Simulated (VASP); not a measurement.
# CaGe2Pd2 (I4/mmm) in VASP: single point with LDA

Aim: the single point of CaGe2Pd2 with LDA.

All numbers are computed with VASP 6.6.1; they aren't measurements. Logs are shortened: lines on timing, memory, paths and dates and some standing lists are left out, and cuts for length are marked.

## 1. The cell of the first run

The structure is tetragonal, space group I4/mmm (No. 139). Conventional cell: a = 4.309 Å, b = 4.309 Å, c = 10.112 Å, α = 90.00°, β = 90.00°, γ = 90.00°. Within 4.4 Å of Ca (site symmetry 4/mmm) lie 10 Ge at 3.30 to 3.78 Å and 8 Pd at 3.32 Å and 4 Ca at 4.31 Å. Ge (site symmetry 4mm) has 4 Pd at 2.49 Å and 1 Ge at 2.56 Å and 4 Ca at 3.30 Å within 3.4 Å. Pd (site symmetry -4m2) has 4 Ge at 2.49 Å and 4 Pd at 3.05 Å and 4 Ca at 3.32 Å within 3.4 Å.

## 2. Single point, LDA

INCAR

```
SYSTEM = CaGe2Pd2
PREC = Accurate
ENCUT = 520
EDIFF = 1E-7
ISMEAR = 0
SIGMA = 0.1
LREAL = .False.
LASPH = .True.
NELM = 80
ALGO = Fast
ISIF = 2
LWAVE = .False.
LCHARG = .False.
NBANDS = 37
```

KPOINTS

```
regular mesh
0
Gamma
  10 10 10
  0 0 0
```

POSCAR

```
CaGe2Pd2
1.0
   -2.1545804327      2.1545804327      5.0560525547
    2.1545804327     -2.1545804327      5.0560525547
    2.1545804327      2.1545804327     -5.0560525547
Ca Ge Pd
1 2 2
Direct
    0.0000000000      0.0000000000      0.0000000000
    0.3735173430      0.3735173430      0.0000000000
    0.6264826570      0.6264826570      0.0000000000
    0.7500000000      0.2500000000      0.5000000000
    0.2500000000      0.7500000000      0.5000000000
```

Potentials or basis: VASP PAW LDA potentials, release 64 (Ca_sv, Ge_d, Pd).

The run is started by

```bash
cat potpaw_LDA.64/Ca_sv/POTCAR potpaw_LDA.64/Ge_d/POTCAR potpaw_LDA.64/Pd/POTCAR > POTCAR
mpirun -np 1 vasp_std > vasp.out
```

OUTCAR:

```text
SYSTEM = CaGe2Pd2
   PREC = Accurate
   ENCUT = 520
   EDIFF = 1E-7
   ISMEAR = 0
   LREAL = .False.
   LASPH = .True.
   NELM = 80
   ISIF = 2

 ion  position               nearest neighbor table
   1  0.000  0.000  0.000-
   2  0.374  0.374  0.000-   4 2.49   5 2.49   5 2.49   4 2.49   3 2.56
   3  0.626  0.626  0.000-   4 2.49   5 2.49   5 2.49   4 2.49   2 2.56
   4  0.750  0.250  0.500-   3 2.49   2 2.49   2 2.49   3 2.49   5 3.05   5 3.05   5 3.05   5 3.05

   5  0.250  0.750  0.500-   3 2.49   2 2.49   2 2.49   3 2.49   4 3.05   4 3.05   4 3.05   4 3.05

  LATTYP: Found a body centered tetragonal cell.
 ALAT       =     4.3091608654
 C/A-ratio  =     2.3466529622

  Lattice vectors:

 A1 = (  -2.1545804327,   2.1545804327,   5.0560525547)
 A2 = (   2.1545804327,  -2.1545804327,   5.0560525547)
 A3 = (   2.1545804327,   2.1545804327,  -5.0560525547)

Analysis of symmetry for initial positions (statically):
=====================================================================
 Subroutine PRICEL returns:
 Original cell was already a primitive cell.

 Routine SETGRP: Setting up the symmetry group for a
 body centered tetragonal supercell.

 Subroutine GETGRP returns: Found 16 space group operations
 (whereof 16 operations were pure point group operations)
 out of a pool of 16 trial point group operations.

The static configuration has the point symmetry D_4h.

Analysis of symmetry for dynamics (positions and initial velocities):
=====================================================================
 Subroutine PRICEL returns:
 Original cell was already a primitive cell.

 Routine SETGRP: Setting up the symmetry group for a
 body centered tetragonal supercell.

 Subroutine GETGRP returns: Found 16 space group operations
 (whereof 16 operations were pure point group operations)
 out of a pool of 16 trial point group operations.

The dynamic configuration has the point symmetry D_4h.

 Subroutine INISYM returns: Found 16 space group operations
 (whereof 16 operations are pure point group operations),
 and found     1 'primitive' translations

----------------------------------------------------------------------------------------

                                     Primitive cell

  volume of cell :      93.8852

  direct lattice vectors                    reciprocal lattice vectors
    -2.154580433  2.154580433  5.056052555     0.000000000  0.232063743  0.098891377
     2.154580433 -2.154580433  5.056052555     0.232063743  0.000000000  0.098891377
     2.154580433  2.154580433 -5.056052555     0.232063743  0.232063743  0.000000000

  length of vectors
     5.903228025  5.903228025  5.903228025     0.252255992  0.252255992  0.328187693

  position of ions in fractional coordinates (direct lattice)
     0.000000000  0.000000000  0.000000000
     0.373517343  0.373517343  0.000000000
     0.626482657  0.626482657  0.000000000
     0.750000000  0.250000000  0.500000000
     0.250000000  0.750000000  0.500000000

  ion indices of the primitive-cell ions
   primitive index   ion index
                 1           1
                 2           2
                 3           3
                 4           4
                 5           5

----------------------------------------------------------------------------------------

 KPOINTS: regular mesh

Automatic generation of k-mesh.
 Grid dimensions read from file:
 generate k-points for:   10   10   10

 Generating k-lattice:

  Cartesian coordinates                     Fractional coordinates (reciprocal lattice)
     0.000000000  0.023206374  0.009889138     0.100000000  0.000000000 -0.000000000
     0.023206374  0.000000000  0.009889138     0.000000000  0.100000000 -0.000000000
     0.023206374  0.023206374  0.000000000     0.000000000  0.000000000  0.100000000

  Length of vectors
     0.025225599  0.025225599  0.032818769

  Shift w.r.t. Gamma in fractional coordinates (k-lattice)
     0.000000000  0.000000000  0.000000000

 Subroutine IBZKPT returns following result:
 ===========================================

 Found    102 irreducible k-points:

 Following reciprocal coordinates:
            Coordinates               Weight
  0.000000  0.000000  0.000000      1.000000
  0.100000  0.000000 -0.000000      8.000000
  0.200000  0.000000 -0.000000      8.000000
  0.300000  0.000000  0.000000      8.000000
  0.400000  0.000000 -0.000000      8.000000
  0.500000 -0.000000  0.000000      4.000000
[... 16 lines left out ...]
  0.300000  0.300000  0.000000      8.000000
  0.400000  0.300000 -0.000000     16.000000
 [... further k-points ...]
   k-points           NKPTS =    102   k-points in BZ     NKDIM =    102   number of bands    NBANDS=     37
   number of dos      NEDOS =    301   number of ions     NIONS =      5
   total plane-waves  NPLWV = 110592
   dimension x,y,z NGX =    48 NGY =   48 NGZ =   48
   dimension x,y,z NGXF=    96 NGYF=   96 NGZF=   96
   ions per type =               1   2   2
   NGX,Y,Z   is equivalent  to a cutoff of  13.52, 13.52, 13.52 a.u.
   NGXF,Y,Z  is equivalent  to a cutoff of  27.04, 27.04, 27.04 a.u.
 SYSTEM =  CaGe2Pd2
   PREC   = accura    normal or accurate (medium, high low for compatibility)
   ISTART =      0    job   : 0-new  1-cont  2-samecut
   ICHARG =      2    charge: 1-file 2-atom 10-const
   ISPIN  =      1    spin polarized calculation?
   LNONCOLLINEAR =      F non collinear calculations
   LSORBIT =      F    spin-orbit coupling
   LASPH  =      T    aspherical Exc in radial PAW
   ENCUT  =  520.0 eV  38.22 Ry    6.18 a.u.  10.98 10.98 10.98*2*pi/ulx,y,z
   NELM   =     80;   NELMIN=  2; NELMDL= -5     # of ELM steps
   EDIFF  = 0.1E-06   stopping-criterion for ELM
   LREAL  =      F    real-space projection
   EDIFFG = 0.1E-05   stopping-criterion for IOM
   NSW    =      0    number of steps for IOM
   IBRION =     -1    ionic relax: 0-MD 1-quasi-New 2-CG
   NFREE  =      0    steps in history (QN), initial steepest desc. (CG)
   ISIF   =      2    stress and relaxation
   ISYM   =      2    0-nonsym 1-usesym 2-fastsym
   POTIM  = 0.5000    time-step for ionic-motion
   TEBEG  =    0.0;   TEEND  =   0.0 temperature during run
   PSTRESS=    0.0 pullay stress
   NELECT =      58.0000    total number of electrons
   NUPDOWN=      -1.0000    fix difference up-down
   EMIN   =  10.00;   EMAX   =-10.00  energy-range for DOS
   EFERMI =   0.00;   METHOD = LEGACY
   ISMEAR =     0;   SIGMA  =   0.10  broadening in eV -4-tet -1-fermi 0-gaus
   EFERMI_NEDOS =   21; number of points for ismear=-14 and -15
   IALGO  =     68    algorithm
   IMIX   =      4    mixing-type and parameters
     AMIX     =   0.40;   BMIX     =  1.00
     AMIX_MAG =   1.60;   BMIX_MAG =  1.00
  volume/ion in A,a.u.               =      18.78       126.71
  Fermi-wavevector in a.u.,A,eV,Ry     =   1.394286  2.634818 26.450177  1.944033
  Thomas-Fermi vector in A             =   2.517850
   LORBIT       =      0    0 simple, 1 ext, 2 COOP (PROOUT), +10 PAW based schemes
   GGA     = CA    functional components
   LHFCALC =     F    Hartree Fock is set to
   AEXX    =    0.0000 exact exchange contribution
   IVDW    =     0    specifies the selected vdW correction
   LEPSILON=     F    determine dielectric tensor
   LRPA    =     F    only Hartree local field effects (RPA)
 non-spin polarized calculation
 RMM-DIIS sequential band-by-band and
 Gauss-broadening in eV      SIGMA  =   0.10
  energy-cutoff  :      520.00
  volume of cell :       93.89
 maximum number of plane-waves:      2556
 NGX is ok and might be reduce to    48
   NGX = 21   NGY = 21   NGZ = 21

 number of electron      58.0000008 magnetization

 Free energy of the ion-electron system (eV)
  ---------------------------------------------------
  ext. energy  EPLUGINS =         0.00000000
  ---------------------------------------------------
  free energy    TOTEN  =       -29.35512466 eV

  energy without entropy =      -29.34313874  energy(sigma->0) =      -29.34913170

 E-fermi :   6.7484     XC(G=0): -11.5359

 val. band max:        6.7415370231   @ k =  -0.2000   0.5000   0.1000
 cond. band min:       6.7630606118   @ k =  -0.2000   0.5000   0.2000
 fundamental gap:      0.0215235887
 Fermi energy:         6.7483639458

 k-point     1 :       0.0000    0.0000    0.0000
  band No.  band energies     occupation
      1     -33.7707      2.00000
      2     -17.9011      2.00000
      3     -17.8422      2.00000
      4     -17.8422      2.00000
      5     -17.7923      2.00000
      6     -17.7871      2.00000
[... 29 lines left out ...]
     36      11.2481      0.00000
     37      11.4670      0.00000

 k-point     2 :       0.1000    0.0000   -0.0000
  band No.  band energies     occupation
      1     -33.7705      2.00000
      2     -17.9011      2.00000
      3     -17.8426      2.00000
      4     -17.8423      2.00000
      5     -17.7923      2.00000
      6     -17.7869      2.00000
[... 29 lines left out ...]
     36      11.1636      0.00000
     37      11.5288      0.00000

 k-point     3 :       0.2000    0.0000   -0.0000
  band No.  band energies     occupation
      1     -33.7702      2.00000
      2     -17.9012      2.00000
      3     -17.8438      2.00000
      4     -17.8425      2.00000
      5     -17.7924      2.00000
      6     -17.7863      2.00000
[... 29 lines left out ...]
     36      11.4320      0.00000
     37      11.6284      0.00000

 k-point     4 :       0.3000    0.0000    0.0000
  band No.  band energies     occupation
      1     -33.7697      2.00000
      2     -17.9014      2.00000
      3     -17.8453      2.00000
      4     -17.8427      2.00000
      5     -17.7924      2.00000
      6     -17.7855      2.00000
[... 29 lines left out ...]
     36      11.6561      0.00000
     37      11.7248      0.00000
[... 683 lines left out ...]
      1     -33.7696      2.00000
      2     -17.9012      2.00000
      3     -17.8444      2.00000
      4     -17.8435      2.00000
      5     -17.7918      2.00000
      6     -17.7862      2.00000
[... 29 lines left out ...]
     36      11.7506      0.00000
     37      12.0101      0.00000

 k-point    23 :       0.3000    0.3000    0.0000
  band No.  band energies     occupation
      1     -33.7687      2.00000
      2     -17.9015      2.00000
      3     -17.8470      2.00000
      4     -17.8455      2.00000
      5     -17.7920      2.00000
      6     -17.7840      2.00000
[... 29 lines left out ...]
     36      11.6891      0.00000
     37      11.8268      0.00000

 k-point    24 :       0.4000    0.3000   -0.0000
  band No.  band energies     occupation
      1     -33.7683      2.00000
      2     -17.9014      2.00000
      3     -17.8482      2.00000
      4     -17.8456      2.00000
      5     -17.7916      2.00000
      6     -17.7839      2.00000
[... 29 lines left out ...]
     36      11.3609      0.00000
     37      12.0106      0.00000

 [... further k-points ...]

------------------------ aborting loop because EDIFF is reached ----------------------------------------

  FORCE on cell =-STRESS in cart. coord.  units (eV):
  Direction    XX          YY          ZZ          XY          YZ          ZX
  --------------------------------------------------------------------------------------
  -------------------------------------------------------------------------------------
  Total       -2.5531402     -2.5531402     -2.7445900      0.0000000     -0.0000000      0.0000000
  in kB      -43.5700692    -43.5700692    -46.8372152      0.0000000     -0.0000000      0.0000000
  external PRESSURE =     -44.6591179 kB  Pullay stress =       0.0000000 kB

 VOLUME and BASIS-vectors are now :
 -----------------------------------------------------------------------------
  energy-cutoff  :      520.00
  volume of cell :       93.89
      direct lattice vectors                 reciprocal lattice vectors
    -2.154580433  2.154580433  5.056052555     0.000000000  0.232063743  0.098891377
     2.154580433 -2.154580433  5.056052555     0.232063743  0.000000000  0.098891377
     2.154580433  2.154580433 -5.056052555     0.232063743  0.232063743  0.000000000

 POSITION                                       TOTAL-FORCE (eV/Angst)
 -----------------------------------------------------------------------------------
      0.00000      0.00000      0.00000        -0.000000     -0.000000      0.000000
      0.00000      0.00000      3.77705         0.000000      0.000000      0.042369
      0.00000      0.00000      6.33506         0.000000      0.000000     -0.042369
     -0.00000      2.15458      2.52803        -0.000000     -0.000000      0.000000
      2.15458     -0.00000      2.52803        -0.000000     -0.000000      0.000000
 -----------------------------------------------------------------------------------
    total drift:                               -0.000000     -0.000000      0.000000

  FREE ENERGIE OF THE ION-ELECTRON SYSTEM (eV)
  ---------------------------------------------------
  free  energy   TOTEN  =       -29.3551246642 eV

  energy  without entropy=      -29.3431387395  energy(sigma->0) =      -29.34913170
```

Run time: 40 min. Hardware: 1 thread of Intel Xeon Platinum 8375C at 2.90GHz (Ice Lake), shared host; peak memory 0.51 GiB.

Results:

```
Free energy            : -29.3551 eV
Pressure               : -4.5 GPa
Largest force          : 0.042 eV/Å
Band gap on the k mesh : zero (bands 29 and 30 overlap by 1.97 eV)
```

Forces in eV/Å, atoms in the order of the input:
```
Ca   0.000  0.000  0.000
Ge   0.000  0.000  0.042
Ge   0.000  0.000 -0.042
Pd   0.000  0.000  0.000
Pd   0.000  0.000  0.000
```

Stress tensor (GPa, compression positive):
```
-4.36  0.00  0.00
 0.00 -4.36  0.00
 0.00  0.00 -4.68
```

Caveat: the cell stands under tension.

The gap in the log of VASP goes by the Fermi energy; the results here count the filled bands.